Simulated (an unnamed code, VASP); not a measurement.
## As2O3 (Arsenolite): VASP beside the unnamed code

Wanted: the spread between two codes on one cell, functional and k mesh. The cell is taken from a series of runs on this material, whose earlier steps may have relaxed, scaled, displaced or heated it; both programs get it as it stands.

Program: the unnamed code. Level of theory: plane waves, with VASP 6.6.1 beside it; BLYP. Results are calculated unless marked as measured.

**1. The structure**

The structure is cubic, space group Fd-3m (No. 227). The conventional cell has a = 11.073 Å, b = 11.073 Å, c = 11.073 Å, α = 90.00°, β = 90.00°, γ = 90.00°. Nearest to As lie 3 O at 1.79 Å. O has 2 As at 1.79 Å nearest. Farther neighbours and most contacts between anions are not listed.

**2. VASP: relaxation of cell and atoms, BLYP**

The relaxed volume is the usual yardstick between codes: in a stiff, nearly cubic crystal its relative difference is about their pressure difference at one cell divided by the bulk modulus.

Lines of VASP's logs that name or quote its potential files are left out.

INCAR

```
SYSTEM = As2O3
PREC = Accurate
ENCUT = 600
EDIFF = 1E-07
NELM = 120
ISMEAR = 0
SIGMA = 0.02
LREAL = .FALSE.
ALGO = Normal
GGA = B5
ALDAX = 1
AGGAX = 1
AGGAC = 1
ALDAC = 0
NBANDS = 76
LORBIT = 11
LWAVE = .FALSE.
LCHARG = .FALSE.
ISIF = 3
IBRION = 2
NSW = 80
EDIFFG = -0.005
LASPH = .TRUE.
GGA_COMPAT = .FALSE.
NELMIN = 4
EFERMI = MIDGAP
KPAR = 4
```

POSCAR

```
As2O3
1.0
    0.0000000000      5.5367150000      5.5367150000
    5.5367150000      0.0000000000      5.5367150000
    5.5367150000      5.5367150000      0.0000000000
As O
8 12
Direct
    0.3972099882      0.3972099882      0.3972100786
    0.4416300098      0.8527899666      0.8527900570
    0.3972099882      0.3972099882      0.8083700354
    0.8527899666      0.4416300098      0.8527900570
    0.8083699450      0.3972099882      0.3972100786
    0.8527899666      0.8527899666      0.8527900570
    0.3972099882      0.8083699450      0.3972100786
    0.8527899666      0.8527899666      0.4416301002
    0.9225999984      0.5773999564      0.5774000468
    0.3273999564      0.6725999983      0.3274000468
    0.5773999564      0.9225999984      0.9226000887
    0.6725999983      0.3273999564      0.6726000887
    0.5773999564      0.9225999984      0.5774000468
    0.3273999564      0.3273999564      0.6726000887
    0.9225999984      0.5773999564      0.9226000887
    0.6725999983      0.6725999983      0.3274000468
    0.3273999564      0.6725999983      0.6726000887
    0.5773999564      0.5773999564      0.9226000887
    0.6725999983      0.3273999564      0.3274000468
    0.9225999984      0.9225999984      0.5774000468
```

KPOINTS

```
Automatic mesh
0
Gamma
4 4 4
0 0 0
```

PAW data sets: As and O (PBE family, release 64).

Run with:

```bash
> mpirun -np 4 vasp_std
```

Numbers of over 12 decimals in the logs are rounded to 6 here.

The program printed:

```text
[banner, memory and clock lines left out]
running    4 mpi-ranks, on    1 nodes
 distrk:  each k-point on    1 cores,    4 groups
 distr:  one band on    1 cores,    1 groups

 POSCAR found type information on POSCAR AsO
 POSCAR found :  2 types and      20 ions
|                                                                             |
|               ----> ADVICE to this user running VASP <----                  |
|                                                                             |
|     You have a (more or less) 'large supercell' and for larger cells it     |
|     might be more efficient to use real-space projection operators.         |
|     Therefore, try LREAL= Auto in the INCAR file.                           |
|     Mind: For very accurate calculation, you might also keep the            |
|     reciprocal projection scheme (i.e. LREAL=.FALSE.).                      |
|                                                                             |

|                                                                             |
|               ----> ADVICE to this user running VASP <----                  |
|                                                                             |
|     You enforced a specific xc type in the INCAR file but a different       |
|     [... a line on the potential file left out ...]
|     I HOPE YOU KNOW WHAT YOU ARE DOING!                                     |
|                                                                             |

 LDA part: xc-table for (Slater(with rela. corr.)+VWN5), standard interpolation
 POSCAR, INCAR and KPOINTS ok, starting setup
 FFT: planning ... GRIDC
 FFT: planning ... GRID_SOFT
 FFT: planning ... GRID
 WAVECAR not read
 entering main loop
       N       E                     dE             d eps       ncg     rms          rms(c)
DAV:   1     0.805905005036E+03    0.80591E+03   -0.58771E+04  1216   0.148E+03
DAV:   2    -0.482148059161E+02   -0.85412E+03   -0.81036E+03  1496   0.301E+02
DAV:   3    -0.132393425062E+03   -0.84179E+02   -0.83171E+02  1424   0.981E+01
DAV:   4    -0.134623250724E+03   -0.22298E+01   -0.22168E+01  1592   0.150E+01
DAV:   5    -0.134666248904E+03   -0.42998E-01   -0.42919E-01  1496   0.215E+00    0.328E+01
DAV:   6    -0.112350232371E+03    0.22316E+02   -0.10145E+02  1392   0.380E+01    0.138E+01
DAV:   7    -0.112586290630E+03   -0.23606E+00   -0.68793E+00  1400   0.899E+00    0.652E+00
DAV:   8    -0.112451359551E+03    0.13493E+00   -0.60467E-01  1468   0.331E+00    0.212E+00
DAV:   9    -0.112422557836E+03    0.28802E-01   -0.11339E-01  1464   0.135E+00    0.304E-01
DAV:  10    -0.112425082065E+03   -0.25242E-02   -0.13912E-02  1476   0.386E-01    0.162E-01
DAV:  11    -0.112425234408E+03   -0.15234E-03   -0.16560E-03  1456   0.176E-01    0.421E-02
DAV:  12    -0.112425267100E+03   -0.32692E-04   -0.11850E-04  1488   0.385E-02    0.145E-02
DAV:  13    -0.112425267268E+03   -0.16732E-06   -0.13989E-05  1504   0.145E-02    0.559E-03
DAV:  14    -0.112425267918E+03   -0.65006E-06   -0.25396E-06  1504   0.577E-03    0.159E-03
DAV:  15    -0.112425267931E+03   -0.13322E-07   -0.82792E-08   976   0.139E-03
   1 F= -.11242527E+03 E0= -.11242527E+03  d E =-.112425E+03
[... from here on, the cycles between the ionic steps are left out ...]
  15 F= -.11393321E+03 E0= -.11393321E+03  d E =-.910717E-01
  16 F= -.11393322E+03 E0= -.11393322E+03  d E =-.910747E-01
  17 F= -.11393361E+03 E0= -.11393361E+03  d E =-.396716E-03
  18 F= -.11393451E+03 E0= -.11393451E+03  d E =-.129419E-02
  19 F= -.11393499E+03 E0= -.11393499E+03  d E =-.177485E-02
  20 F= -.11393503E+03 E0= -.11393503E+03  d E =-.181462E-02
  21 F= -.11393503E+03 E0= -.11393503E+03  d E =-.181776E-02
  22 F= -.11393503E+03 E0= -.11393503E+03  d E =-.181309E-02
  23 F= -.11393503E+03 E0= -.11393503E+03  d E =-.181922E-02
 curvature:  -0.01 expect dE=-0.866E-06 dE for cont linesearch -0.227E-07
 ZBRENT: accuracy reached
 trial: gam= 0.03966 g(F)=  0.289E-04 g(S)=  0.303E-04 ort =-0.132E-03 (trialstep = 0.304E+00)
 search vector abs. value=  0.663E-04
 bond charge predicted
       N       E                     dE             d eps       ncg     rms          rms(c)
DAV:   1    -0.113935045079E+03   -0.10390E-04   -0.79426E-04  1216   0.113E-01    0.127E-02
DAV:   2    -0.113935046292E+03   -0.12130E-05   -0.28723E-05  1448   0.202E-02    0.403E-03
DAV:   3    -0.113935046394E+03   -0.10223E-06   -0.10527E-06  1436   0.340E-03    0.244E-03
DAV:   4    -0.113935046492E+03   -0.97710E-07   -0.24892E-07  1044   0.191E-03
  24 F= -.11393505E+03 E0= -.11393505E+03  d E =-.117441E-04
 trial-energy change:   -0.000012  1 .order   -0.000010   -0.000016   -0.000004
 step:   0.3652(harm=  0.4153)  dis= 0.00012  next Energy=  -113.935047 (dE=-0.122E-04)
 reached required accuracy - stopping structural energy minimisation
```

Hardware: 4 MPI ranks of Intel Xeon Platinum 8259CL at 2.50GHz (Skylake/Cascade Lake), shared host.

Parts of OUTCAR (step 2):

```text
ion  position               nearest neighbor table
   1  0.397  0.397  0.397-  10 1.79  14 1.79  19 1.79
   2  0.442  0.853  0.853-  11 1.79  13 1.79  18 1.79
   3  0.397  0.397  0.808-  12 1.79  17 1.79  14 1.79
   4  0.853  0.442  0.853-  15 1.79   9 1.79  18 1.79
   5  0.808  0.397  0.397-  16 1.79  12 1.79  19 1.79
   6  0.853  0.853  0.853-  20 1.79  15 1.79  11 1.79
   7  0.397  0.808  0.397-  16 1.79  17 1.79  10 1.79
   8  0.853  0.853  0.442-   9 1.79  13 1.79  20 1.79
   9  0.923  0.577  0.577-   4 1.79   8 1.79
  10  0.327  0.673  0.327-   1 1.79   7 1.79
  11  0.577  0.923  0.923-   2 1.79   6 1.79
  12  0.673  0.327  0.673-   3 1.79   5 1.79
  13  0.577  0.923  0.577-   2 1.79   8 1.79
  14  0.327  0.327  0.673-   1 1.79   3 1.79
  15  0.923  0.577  0.923-   4 1.79   6 1.79
  16  0.673  0.673  0.327-   5 1.79   7 1.79
  17  0.327  0.673  0.673-   3 1.79   7 1.79
  18  0.577  0.577  0.923-   2 1.79   4 1.79
  19  0.673  0.327  0.327-   1 1.79   5 1.79
  20  0.923  0.923  0.577-   6 1.79   8 1.79

  LATTYP: Found a face centered cubic cell.
 ALAT       =    11.0734300000

 Subroutine GETGRP returns: Found 48 space group operations
 (whereof 24 operations were pure point group operations)

The static configuration has the point symmetry T_d .
 The point group associated with its full space group is O_h .

 Found      8 irreducible k-points:

   k-points           NKPTS =      8   k-points in BZ     NKDIM =      8   number of bands    NBANDS=     76

   dimension x,y,z NGX =    64 NGY =   64 NGZ =   64
   dimension x,y,z NGXF=   128 NGYF=  128 NGZF=  128

   ENCUT  =  600.0 eV  44.10 Ry    6.64 a.u.  15.64 15.64 15.64*2*pi/ulx,y,z

   NELECT =     112.0000    total number of electrons

 k-points in reciprocal lattice and weights: Automatic mesh
   0.00000000  0.00000000  0.00000000       0.016
   0.25000000  0.00000000  0.00000000       0.125
   0.50000000  0.00000000  0.00000000       0.062
   0.25000000  0.25000000  0.00000000       0.094
   0.50000000  0.25000000  0.00000000       0.375
  -0.25000000  0.25000000  0.00000000       0.188
   0.50000000  0.50000000  0.00000000       0.047
  -0.25000000  0.50000000  0.25000000       0.094

 average (electrostatic) potential at core
       1 -55.5040       2 -55.5040       3 -55.5040       4 -55.5040       5 -55.5040
       6 -55.5040       7 -55.5040       8 -55.5040       9 -75.0586      10 -75.0586
      11 -75.0586      12 -75.0586      13 -75.0586      14 -75.0586      15 -75.0586
      16 -75.0586      17 -75.0586      18 -75.0586      19 -75.0586      20 -75.0586

 E-fermi :   0.7339

 k-point     1 :       0.0000    0.0000    0.0000
  band No.  band energies     occupation
    ...
     52      -1.3660      2.00000
     53      -1.3660      2.00000
     54      -1.2763      2.00000
     55      -1.2763      2.00000
     56      -1.2763      2.00000
     57       2.7365      0.00000
     58       2.7365      0.00000
     59       3.4155      0.00000
     60       3.4155      0.00000
     61       3.4155      0.00000
    ...

 k-point     2 :       0.2500    0.0000    0.0000
  band No.  band energies     occupation
    ...
     52      -1.3419      2.00000
     53      -1.3419      2.00000
     54      -1.3074      2.00000
     55      -1.2743      2.00000
     56      -1.2743      2.00000
     57       2.8377      0.00000
     58       2.8377      0.00000
     59       3.4947      0.00000
     60       3.6157      0.00000
     61       3.6157      0.00000
    ...

 k-point     3 :       0.5000    0.0000    0.0000
  band No.  band energies     occupation
    ...
     52      -1.3438      2.00000
     53      -1.3026      2.00000
     54      -1.3026      2.00000
     55      -1.2939      2.00000
     56      -1.2939      2.00000
     57       2.9807      0.00000
     58       2.9807      0.00000
     59       3.5411      0.00000
     60       3.5411      0.00000
     61       3.5758      0.00000
    ...

  Total       -0.0182423     -0.0182423     -0.0182423     -0.0000000      0.0000000      0.0000000
  in kB       -0.0649467     -0.0649467     -0.0649467     -0.0000000      0.0000000      0.0000000
  external PRESSURE =      -0.0649467 kB  Pullay stress =       0.0000000 kB

  energy-cutoff  :      600.00
  volume of cell :      450.02
      direct lattice vectors                 reciprocal lattice vectors
     0.000000000  6.082300925  6.082300925    -0.082205732  0.082205732  0.082205732
     6.082300925  0.000000000  6.082300925     0.082205732 -0.082205732  0.082205732
     6.082300925  6.082300925  0.000000000     0.082205732  0.082205732 -0.082205732

 POSITION                                       TOTAL-FORCE (eV/Angst)
 -----------------------------------------------------------------------------------
      4.91879      4.91879      4.91879        -0.000838     -0.000838     -0.000838
     10.28696      7.95994      7.95994         0.000838     -0.000838     -0.000838
      7.24581      7.24581      4.91879         0.000838      0.000838     -0.000838
      7.95994     10.28696      7.95994        -0.000838      0.000838     -0.000838
      4.91879      7.24581      7.24581        -0.000838      0.000838      0.000838
     10.28696     10.28696     10.28696         0.000838      0.000838      0.000838
      7.24581      4.91879      7.24581         0.000838     -0.000838      0.000838
      7.95994      7.95994     10.28696        -0.000838     -0.000838      0.000838
      7.12754      9.12345      9.12345         0.004082      0.000000      0.000000
      6.08230      4.08639      6.08230         0.000000      0.004082      0.000000
     11.11937      9.12345      9.12345        -0.004082      0.000000      0.000000
      6.08230      8.07822      6.08230         0.000000     -0.004082      0.000000
      9.12345      7.12754      9.12345         0.000000      0.004082      0.000000
      6.08230      6.08230      4.08639         0.000000      0.000000      0.004082
      9.12345     11.11937      9.12345         0.000000     -0.004082      0.000000
      6.08230      6.08230      8.07822         0.000000      0.000000     -0.004082
      8.07822      6.08230      6.08230        -0.004082      0.000000      0.000000
      9.12345      9.12345      7.12754         0.000000      0.000000      0.004082
      4.08639      6.08230      6.08230         0.004082      0.000000      0.000000
      9.12345      9.12345     11.11937         0.000000      0.000000     -0.004082
 -----------------------------------------------------------------------------------
    total drift:                               -0.002657     -0.002657      0.002990

  FREE ENERGIE OF THE ION-ELECTRON SYSTEM (eV)
  ---------------------------------------------------
  free  energy   TOTEN  =      -113.9350464920 eV

  energy  without entropy=     -113.9350464920  energy(sigma->0) =     -113.93504649

 reached required accuracy - stopping structural energy minimisation

 total charge
# of ion       s       p       d       tot
------------------------------------------
    1        1.311   1.150   0.164   2.625
    2        1.311   1.150   0.164   2.625
    3        1.311   1.150   0.164   2.625
    4        1.311   1.150   0.164   2.625
    5        1.311   1.150   0.164   2.625
    6        1.311   1.150   0.164   2.625
    7        1.311   1.150   0.164   2.625
    8        1.311   1.150   0.164   2.625
    9        1.571   3.458   0.000   5.029
   10        1.571   3.458   0.000   5.029
   11        1.571   3.458   0.000   5.029
   12        1.571   3.458   0.000   5.029
   13        1.571   3.458   0.000   5.029
   14        1.571   3.458   0.000   5.029
   15        1.571   3.458   0.000   5.029
   16        1.571   3.458   0.000   5.029
   17        1.571   3.458   0.000   5.029
   18        1.571   3.458   0.000   5.029
   19        1.571   3.458   0.000   5.029
   20        1.571   3.458   0.000   5.029
--------------------------------------------------
tot         29.343  50.695   1.309  81.347

[... 3 further parts left out ...]
```

After so large a change of volume the plane waves of the start cell no longer fit, so the final stress carries a basis-set error. The run keeps the 48 symmetry operations of its start, so it cannot find a distortion of lower symmetry.

(Continued in part 2 of 2.)

[Lines on the potential files, build, host, timing and source positions are cut from VASP's logs without a mark.]

[Logs are printed without paths, hosts, clocks, repeated set-up lines and the standing remarks that a program may print on its own settings, such as how far it seeks lower states.]

[Hosts, paths, dates, database ids (printed as entryN), source tags and the programs' standing remarks are cut or masked in the printed files.]

[VASP runs that did not converge can be left out without a line of their own.]
